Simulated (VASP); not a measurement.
## Interstitial C in a supercell of Zn (Zinc)

Wanted: what interstitial C costs in Zn (Zinc) and how the lattice relaxes round it. The start is a cell from a database of measured crystal structures.

Program: VASP 6.6.1. Level of theory: PBEsol; plane waves and PAW (Zn), in the first sound run; inputs show where later runs differ. Results are calculated unless marked as measured.

This is a report of a sequence of runs, with most program output left out.

The database entry behind the starting cell differs from later determinations by our own check (about 0.3 % long), so it need not match the best structure at ambient conditions.

## (1) The host crystal

The structure is hexagonal, space group P6_3/mmc (No. 194). Conventional cell: a = 2.670 Å, b = 2.670 Å, c = 4.966 Å, α = 90.00°, β = 90.00°, γ = 120.00°. Nearest to Zn lie 12 Zn at 2.67 to 2.92 Å.

Coordinates:

```
Zn
1.0
     2.67000    0.00000    0.00000
    -1.33500    2.31229    0.00000
     0.00000    0.00000    4.96600
Zn
2
Cartesian
  1.3350 0.7708 3.7245
  0.0000 1.5415 1.2415
```

## (2) Relaxing the host crystal

Cell and atoms are relaxed first, so that later runs start from this functional's own cell.

INCAR

```
SYSTEM = Zn
PREC = Accurate
ENCUT = 400
EDIFF = 1E-06
NELM = 120
ISMEAR = 0
SIGMA = 0.05
LREAL = .FALSE.
ALGO = Normal
GGA = PS
NBANDS = 18
LORBIT = 11
LWAVE = .FALSE.
LCHARG = .FALSE.
KPAR = 4
IBRION = 2
NSW = 40
ISIF = 3
EDIFFG = -0.02
POTIM = 0.4
```

POSCAR

```
Zn
1.0
    2.6700000000      0.0000000000      0.0000000000
   -1.3350000000      2.3122878281      0.0000000000
    0.0000000000      0.0000000000      4.9660000000
Zn
2
Direct
    0.6666666667      0.3333333333      0.7500000000
    0.3333333333      0.6666666667      0.2500000000
```

KPOINTS

```
Automatic mesh
0
Gamma
8 8 4
0 0 0
```

The projector-augmented-wave data sets are Zn (PBE family, release 64).

The run is started by

```console
$ mpirun -np 4 vasp_std
```

It took 11 s on 4 MPI ranks of Intel Xeon 6975P-C (Granite Rapids), shared host; peak memory 0.59 GiB; 40 s of CPU time.

The k-mesh is coarse for a metal. The PAW data sets were made with PBE, which is usual practice but a small mismatch for other functionals. After so large a change of volume the plane waves of the start cell no longer fit, so the final stress carries a basis-set error. The run keeps the 24 symmetry operations of its start, so it cannot find a distortion of lower symmetry.

The steps of the relaxation:

```
step  energy less that of the first step (eV)  largest force (eV/Å)  pressure (GPa)  volume (Å³)
   1                                   0.0000                0.0000           -5.78        30.66
   2                                  -0.0478                0.0000           -1.16        28.74
   3                                  -0.0510                0.0000            0.94        28.09
   4                                  -0.0673                0.0000            1.46        27.66
   5                                  -0.0601                0.0000            7.06        26.30
   6                                  -0.0868                0.0000            3.07        27.15
   7                                  -0.0881                0.0000            4.77        26.73
   8                                  -0.0909                0.0000            3.98        26.92
   9                                  -0.1010                0.0000            0.20        27.85
  10                                  -0.1026                0.0000            1.19        27.59
  11                                  -0.1045                0.0000            0.05        27.88
```

```
conventional cell, symmetrised  before  after   change
                         a (Å)   2.670  2.683   +0.5 %
                         b (Å)   2.670  2.683   +0.5 %
                         c (Å)   4.966  4.471  -10.0 %
              volume (Å³/atom)   15.33  13.94   -9.1 %
```

Final coordinates:

```
Zn
1.0
     2.68318    0.00000    0.00000
    -1.34159    2.32370    0.00000
     0.00000    0.00000    4.47115
Zn
2
Direct
  0.66667 0.33333 0.75000
  0.33333 0.66667 0.25000
```

This step gave:

| Property | Result |
| --- | --- |
| electronic cycles | 82 |
| electrons | 24 |
| free energy (TOTEN) | -3.206 eV |
| energy at zero smearing | -3.206 eV |
| Fermi energy | 3.583 eV |
| metallic | yes |

The run ended after 11 ionic steps, 0.105 eV below its first step, once forces and stress met EDIFFG = -0.02.

An edge changed by 10 % against the database cell. In a metal the coarse mesh may share the blame.

## (3) Relax the host again, on a new basis

The volume changed by more than 5 %, so the plane waves of the start no longer fit; a second relaxation removes that error.

Edit INCAR of step 2 so:

```diff
@@ -16,3 +16,3 @@
 IBRION = 2
-NSW = 40
+NSW = 30
 ISIF = 3
```

POSCAR

```
Zn
1.0
    2.6831820214      0.0000000000      0.0000000000
   -1.3415910107      2.3237037935      0.0000000000
    0.0000000000      0.0000000000      4.4711499457
Zn
2
Direct
    0.6666666667      0.3333333333      0.7500000000
    0.3333333333      0.6666666667      0.2500000000
```

KPOINTS is that of step 2.

The run is started by

```console
$ mpirun -np 4 vasp_std
```

The job ended after 2.6 s (4 MPI ranks; peak memory 0.51 GiB; 7.7 s of CPU time).

Relaxation path:

```
step  energy less that of the first step (eV)  largest force (eV/Å)  pressure (GPa)  volume (Å³)
   1                                   0.0000                0.0000           -0.13        27.88
   2                                  -0.0001                0.0000            0.04        27.84
```

```
conventional cell, symmetrised  before  after  change
                         a (Å)   2.683  2.683  -0.0 %
                         b (Å)   2.683  2.683  -0.0 %
                         c (Å)   4.471  4.466  -0.1 %
              volume (Å³/atom)   13.94  13.92  -0.1 %
```

The relaxed structure:

```
Zn
1.0
     2.68303    0.00000    0.00000
    -1.34152    2.32358    0.00000
     0.00000    0.00000    4.46566
Zn
2
Direct
  0.66667 0.33333 0.75000
  0.33333 0.66667 0.25000
```

Numbers from this step:

| Property | Result |
| --- | --- |
| electronic cycles | 16 |
| free energy (TOTEN) | -3.199 eV |
| energy at zero smearing | -3.199 eV |
| Fermi energy | 3.593 eV |

The run ended after 2 ionic steps, 0.000 eV below its first step, once forces and stress met EDIFFG = -0.02.

## (4) The supercell without the defect

System of this step: Zn (Zinc). The structure is hexagonal, space group P6_3/mmc (No. 194). Conventional cell: a = 2.683 Å, b = 2.683 Å, c = 4.466 Å, α = 90.00°, β = 90.00°, γ = 120.00°. Zn has 12 Zn at 2.68 to 2.72 Å nearest.

The same cell, mesh and cutoff without the defect give the energy to subtract and, in a gapped host, the band edges to count from, so that most errors cancel.

INCAR

```
SYSTEM = Zn
PREC = Normal
ENCUT = 400
EDIFF = 1E-05
NELM = 120
ISMEAR = 1
SIGMA = 0.2
LREAL = Auto
ALGO = Fast
GGA = PS
LORBIT = 11
LWAVE = .FALSE.
LCHARG = .FALSE.
KPAR = 4
```

POSCAR

```
Zn
1.0
    8.0491017816      0.0000000000      0.0000000000
   -4.0245508908      6.9707266203      0.0000000000
    0.0000000000      0.0000000000      8.9313288168
Zn
36
Direct
    0.2222222222      0.1111111111      0.3750000000
    0.2222222222      0.1111111111      0.8750000000
    0.2222222222      0.4444444444      0.3750000000
    0.2222222222      0.4444444444      0.8750000000
    0.2222222222      0.7777777778      0.3750000000
    0.2222222222      0.7777777778      0.8750000000
    0.5555555556      0.1111111111      0.3750000000
    0.5555555556      0.1111111111      0.8750000000
    0.5555555556      0.4444444444      0.3750000000
    0.5555555556      0.4444444444      0.8750000000
    0.5555555556      0.7777777778      0.3750000000
    0.5555555556      0.7777777778      0.8750000000
    0.8888888889      0.1111111111      0.3750000000
    0.8888888889      0.1111111111      0.8750000000
    0.8888888889      0.4444444444      0.3750000000
    0.8888888889      0.4444444444      0.8750000000
    0.8888888889      0.7777777778      0.3750000000
    0.8888888889      0.7777777778      0.8750000000
    0.1111111111      0.2222222222      0.1250000000
    0.1111111111      0.2222222222      0.6250000000
    0.1111111111      0.5555555556      0.1250000000
    0.1111111111      0.5555555556      0.6250000000
    0.1111111111      0.8888888889      0.1250000000
    0.1111111111      0.8888888889      0.6250000000
    0.4444444444      0.2222222222      0.1250000000
    0.4444444444      0.2222222222      0.6250000000
    0.4444444444      0.5555555556      0.1250000000
    0.4444444444      0.5555555556      0.6250000000
    0.4444444444      0.8888888889      0.1250000000
    0.4444444444      0.8888888889      0.6250000000
    0.7777777778      0.2222222222      0.1250000000
    0.7777777778      0.2222222222      0.6250000000
    0.7777777778      0.5555555556      0.1250000000
    0.7777777778      0.5555555556      0.6250000000
    0.7777777778      0.8888888889      0.1250000000
    0.7777777778      0.8888888889      0.6250000000
```

KPOINTS

```
Automatic mesh
0
Gamma
5 5 4
0 0 0
```

The run is started by

```console
$ mpirun -np 4 vasp_std
```

Elapsed: 2.3 min, on 4 MPI ranks; peak memory 3.3 GiB.

This step gave:

```yaml
electronic_cycles: 12
electrons: 432
free_energy_toten: -56.6341 eV
energy_at_zero_smearing: -56.6347 eV
fermi_energy: 3.700 eV
```

The host is treated as a metal, as its relaxation found a gap under 0.3 eV or none, and only the neutral defect is run.

## (5) Reference C

This step: PBEsol; plane waves and PAW (C) (VASP 6.6.1).

System of this step: C. Symmetry: Fd-3m, No. 227, cubic system. Conventional cell: a = 3.570 Å, b = 3.570 Å, c = 3.570 Å, α = 90.00°, β = 90.00°, γ = 90.00°. Nearest to C lie 4 C at 1.55 Å.

The reference for C is its crystal, relaxed at the cutoff of the large cell.

INCAR

```
SYSTEM = C
PREC = Normal
ENCUT = 400
EDIFF = 1E-05
NELM = 120
ISMEAR = 0
SIGMA = 0.1
LREAL = Auto
ALGO = Fast
GGA = PS
NBANDS = 10
LORBIT = 11
LWAVE = .FALSE.
LCHARG = .FALSE.
KPAR = 4
IBRION = 2
NSW = 25
ISIF = 3
EDIFFG = -0.02
POTIM = 0.4
```

POSCAR

```
C
1.0
    0.0000000000      1.7850000000      1.7850000000
    1.7850000000      0.0000000000      1.7850000000
    1.7850000000      1.7850000000      0.0000000000
C
2
Direct
    0.0000000000      0.0000000000      0.0000000000
    0.2500000000      0.2500000000      0.2500000000
```

KPOINTS

```
Automatic mesh
0
Gamma
13 13 13
0 0 0
```

Potentials, in the order of the species: C (PBE family, release 64).

The run is started by

```console
$ mpirun -np 4 vasp_std
```

Elapsed: 1.6 s, on 4 MPI ranks; peak memory 0.38 GiB.

The gap is read on the k-mesh alone, so it is an upper bound where the band edges lie off the mesh. The run keeps the 48 symmetry operations of its start, so it cannot find a distortion of lower symmetry.

The steps of the relaxation:

```
step  energy less that of the first step (eV)  largest force (eV/Å)  pressure (GPa)  volume (Å³)
   1                                   0.0000                0.0000           -9.41        11.37
   2                                  -0.0007                0.0000            9.66        10.94
   3                                  -0.0068                0.0000           -0.03        11.15
```

```
conventional cell, symmetrised  before  after  change
                         a (Å)   3.570  3.546  -0.7 %
                         b (Å)   3.570  3.546  -0.7 %
                         c (Å)   3.570  3.546  -0.7 %
              volume (Å³/atom)    5.69   5.57  -2.0 %
```

Final coordinates:

```xyz
2
Lattice="0.0000 1.7730 1.7730 1.7730 0.0000 1.7730 1.7730 1.7730 0.0000" Properties=species:S:1:pos:R:3 pbc="T T T"
C     0.0000    0.0000    0.0000
C     0.8865    0.8865    0.8865
```

This step gave:

```
electronic cycles              : 18
electrons                      : 8
free energy (TOTEN)            : -19.26 eV
Fermi energy                   : 10.47 eV
metallic                       : no
gap on the k-mesh              : 4.030 eV
least direct gap on the k-mesh : 5.583 eV
```

The run ended after 3 ionic steps, 0.007 eV below its first step, once forces and stress met EDIFFG = -0.02.

Energy at zero smearing: -19.26447 eV.

## (6) Relaxing the defect

This step: PBEsol; plane waves and PAW (Zn, C) (VASP 6.6.1).

System of this step: Zn36C (Zinc). The cell holds 37 atoms: 36 Zn and 1 C. Its edges and angles: a = 8.049 Å, b = 8.049 Å, c = 8.931 Å, α = 90.0°, β = 90.0°, γ = 120.0°. It derives from Zn (Zinc). Nearest the centre at fractional (0.000, 0.000, 0.000): C37 at 0.00 Å, Zn19 at 1.91 Å, Zn18 at 1.91 Å, Zn23 at 1.91 Å, Zn2 at 1.91 Å, Zn35 at 1.91 Å, Zn14 at 1.91 Å, Zn33 at 3.29 Å.

The host is treated as a metal, since its gap is under 0.3 eV or closed. The run keeps 12 symmetry operations, which cuts the number of k-points but bars distortions that break them. The atoms relax at the host's fixed cell.

INCAR

```
SYSTEM = Zn36C
PREC = Normal
ENCUT = 400
EDIFF = 1E-05
NELM = 120
ISMEAR = 1
SIGMA = 0.2
LREAL = Auto
ALGO = Fast
GGA = PS
LORBIT = 11
LWAVE = .FALSE.
LCHARG = .TRUE.
KPAR = 4
IBRION = 2
NSW = 50
ISIF = 2
EDIFFG = -0.03
POTIM = 0.4
MAXMIX = 40
ISYM = 2
```

POSCAR

```
Zn36C
1.0
    8.0491017816      0.0000000000      0.0000000000
   -4.0245508908      6.9707266203      0.0000000000
    0.0000000000      0.0000000000      8.9313288168
Zn C
36 1
Direct
    0.2222222200      0.1111111100      0.3750000000
    0.2222222200      0.1111111100      0.8750000000
    0.2222222200      0.4444444400      0.3750000000
    0.2222222200      0.4444444400      0.8750000000
    0.2222222200      0.7777777800      0.3750000000
    0.2222222200      0.7777777800      0.8750000000
    0.5555555600      0.1111111100      0.3750000000
    0.5555555600      0.1111111100      0.8750000000
    0.5555555600      0.4444444400      0.3750000000
    0.5555555600      0.4444444400      0.8750000000
    0.5555555600      0.7777777800      0.3750000000
    0.5555555600      0.7777777800      0.8750000000
    0.8888888900      0.1111111100      0.3750000000
    0.8888888900      0.1111111100      0.8750000000
    0.8888888900      0.4444444400      0.3750000000
    0.8888888900      0.4444444400      0.8750000000
    0.8888888900      0.7777777800      0.3750000000
    0.8888888900      0.7777777800      0.8750000000
    0.1111111100      0.2222222200      0.1250000000
    0.1111111100      0.2222222200      0.6250000000
    0.1111111100      0.5555555600      0.1250000000
    0.1111111100      0.5555555600      0.6250000000
    0.1111111100      0.8888888900      0.1250000000
    0.1111111100      0.8888888900      0.6250000000
    0.4444444400      0.2222222200      0.1250000000
    0.4444444400      0.2222222200      0.6250000000
    0.4444444400      0.5555555600      0.1250000000
    0.4444444400      0.5555555600      0.6250000000
    0.4444444400      0.8888888900      0.1250000000
    0.4444444400      0.8888888900      0.6250000000
    0.7777777800      0.2222222200      0.1250000000
    0.7777777800      0.2222222200      0.6250000000
    0.7777777800      0.5555555600      0.1250000000
    0.7777777800      0.5555555600      0.6250000000
    0.7777777800      0.8888888900      0.1250000000
    0.7777777800      0.8888888900      0.6250000000
    0.0000000000      0.0000000000      0.0000000000
```

KPOINTS

```
Automatic mesh
0
Gamma
5 5 4
0 0 0
```

Potentials, in the order of the species: Zn and C (PBE family, release 64).

The run is started by

```console
$ mpirun -np 4 vasp_std
```

Elapsed: 15 min, on 4 MPI ranks; peak memory 3.9 GiB; 61 min of CPU time.

The run keeps the 12 symmetry operations of its start, so it cannot find a distortion of lower symmetry.

Step by step:

```
step  energy less that of the first step (eV)  largest force (eV/Å)
   1                                   0.0000                2.2839
   2                                  -0.8142                0.7157
   3                                  -0.9375                0.2268
   4                                  -0.9384                0.2189
   5                                  -0.9670                0.1553
   6                                  -1.0041                0.1020
   7                                  -1.0108                0.0629
   8                                  -1.0163                0.0447
   9                                  -1.0166                0.0510
  10                                  -1.0189                0.0334
  11                                  -1.0195                0.0293
```

The atoms that moved most (Å):

```
atom      dx      dy      dz  length
Zn19   0.000   0.089   0.122   0.151
Zn18   0.000  -0.089  -0.122   0.151
Zn14  -0.077   0.044  -0.122   0.151
Zn23   0.077  -0.044   0.122   0.151
 Zn2   0.077   0.044  -0.122   0.151
Zn35  -0.077  -0.044   0.122   0.151
 Zn4   0.000   0.034  -0.070   0.078
Zn33   0.000  -0.034   0.070   0.078
```

The relaxed structure:

```
Zn C
1.0
     8.04910    0.00000    0.00000
    -4.02455    6.97073    0.00000
     0.00000    0.00000    8.93133
Zn C
36 1
Direct
  0.22263 0.11131 0.37757
  0.23496 0.11748 0.86139
  0.22314 0.44629 0.37922
  0.22465 0.44930 0.86717
  0.22314 0.77686 0.37922
  0.22465 0.77535 0.86717
  0.55458 0.10916 0.37674
  0.55562 0.11124 0.87847
  0.55458 0.44542 0.37674
  0.55562 0.44438 0.87847
  0.55371 0.77686 0.37922
  0.55070 0.77535 0.86717
  0.88869 0.11131 0.37757
  0.88252 0.11748 0.86139
  0.89084 0.44542 0.37674
  0.88876 0.44438 0.87847
  0.88869 0.77737 0.37757
  0.88252 0.76504 0.86139
  0.11748 0.23496 0.13861
  0.11131 0.22263 0.62243
  0.11124 0.55562 0.12153
  0.10916 0.55458 0.62326
  0.11748 0.88252 0.13861
  0.11131 0.88869 0.62243
  0.44930 0.22465 0.13283
  0.44629 0.22314 0.62078
  0.44438 0.55562 0.12153
  0.44542 0.55458 0.62326
  0.44438 0.88876 0.12153
  0.44542 0.89084 0.62326
  0.77535 0.22465 0.13283
  0.77686 0.22314 0.62078
  0.77535 0.55070 0.13283
  0.77686 0.55371 0.62078
  0.76504 0.88252 0.13861
  0.77737 0.88869 0.62243
  0.00000 0.00000 0.00000
```

This step gave:

```yaml
electronic_cycles: 73
electrons: 436
free_energy_toten: -62.9191 eV
energy_at_zero_smearing: -62.9217 eV
fermi_energy: 3.850 eV
metallic: yes
```

Valence density in the ac plane at fractional y = 0.000, through the centre, with atoms of C within 0.45 Å of it. It is the smooth field of the valence electrons, not physical close to the nuclei.

Values in e/Å³, 13 rows by 16 columns, each cell a mean:
```
1.3 0.8 0.3 0.2 0.2 0.1 0.2 0.3 0.3 0.2 0.1 0.1 0.2 0.3 0.5 1.1
0.3 0.3 0.5 0.4 0.3 0.2 0.2 0.5 0.6 0.3 0.2 0.2 0.4 0.5 0.4 0.3
0.1 0.2 0.3 0.3 0.2 0.2 0.2 0.3 0.3 0.2 0.2 0.2 0.3 0.3 0.2 0.1
0.1 0.2 0.3 0.3 0.2 0.1 0.2 0.2 0.3 0.2 0.1 0.2 0.2 0.3 0.2 0.1
0.2 0.3 0.6 0.5 0.2 0.2 0.2 0.5 0.7 0.3 0.2 0.2 0.4 0.6 0.4 0.2
0.2 0.2 0.4 0.4 0.2 0.2 0.2 0.4 0.4 0.3 0.2 0.2 0.3 0.4 0.3 0.2
0.1 0.2 0.2 0.2 0.2 0.1 0.2 0.2 0.2 0.2 0.1 0.1 0.2 0.3 0.2 0.1
0.2 0.3 0.5 0.5 0.2 0.2 0.2 0.5 0.6 0.3 0.2 0.2 0.4 0.6 0.4 0.2
0.2 0.3 0.5 0.4 0.2 0.2 0.2 0.4 0.5 0.3 0.2 0.2 0.3 0.5 0.3 0.2
0.1 0.2 0.2 0.2 0.2 0.1 0.1 0.2 0.2 0.2 0.1 0.1 0.2 0.3 0.2 0.1
0.2 0.2 0.4 0.4 0.2 0.2 0.2 0.3 0.4 0.2 0.2 0.2 0.3 0.4 0.3 0.2
0.5 0.4 0.4 0.4 0.2 0.2 0.2 0.5 0.6 0.3 0.2 0.2 0.3 0.4 0.4 0.5
1.4 0.9 0.3 0.2 0.1 0.1 0.2 0.2 0.3 0.2 0.1 0.1 0.2 0.2 0.6 1.3
```
Columns run along a (8.0 Å), rows up along c (8.9 Å). Atoms in or near the plane, at fractional coordinates: C at (0.00, 0.00).

The run ended after 11 ionic steps, 1.020 eV below its first step, once the forces on the free atoms met EDIFFG = -0.03.

C is held at its start by the symmetry kept, and its nearest atoms are 6 Zn at 2.05 Å.

## (7) Putting the energies together

This step: point defect, PBEsol; plane waves and PAW (VASP 6.6.1).

No new run; the numbers come from the runs before.

This step gave:

- formation energy of the neutral defect: 3.345 eV

Formation energy:

```
formation energy (eV)  largest move (Å)
                3.345            0.1505
```

E_f is E(defect cell) less E(perfect cell), corrected for the atoms exchanged with their references.

References, in eV an atom: C -9.632 (crystal Fd-3m) and Zn -1.573 (the host). They were run at the supercell's cutoff and functional, without U, and count both elements from their own phases.

## (8) Outcome

* formation energy at charge 0: 3.345 eV

In words: Interstitial C costs 3.35 eV at the one site run, which need not be the lowest, with every exchanged atom at the energy of its element. C is held at its start by the symmetry kept, and its nearest atoms are 6 Zn at 2.05 Å. With metallic smearing the value can move by tenths of an eV with the k mesh. The supercell of 36 atoms is small, so interactions between images remain.

[Lines on the potential files, build, host, timing and source positions are cut from VASP's logs without a mark.]

[Logs are printed without paths, hosts, clocks, repeated set-up lines and the standing remarks that a program may print on its own settings, such as how far it seeks lower states.]

[Hosts, paths, dates, database ids (printed as entryN), source tags and the programs' standing remarks are cut or masked in the printed files.]

[Runs that stopped without an error message from VASP are left out.]

[In band tables of VASP the shares of atoms and orbitals are scaled to a sum of 1 inside the atoms' spheres.]
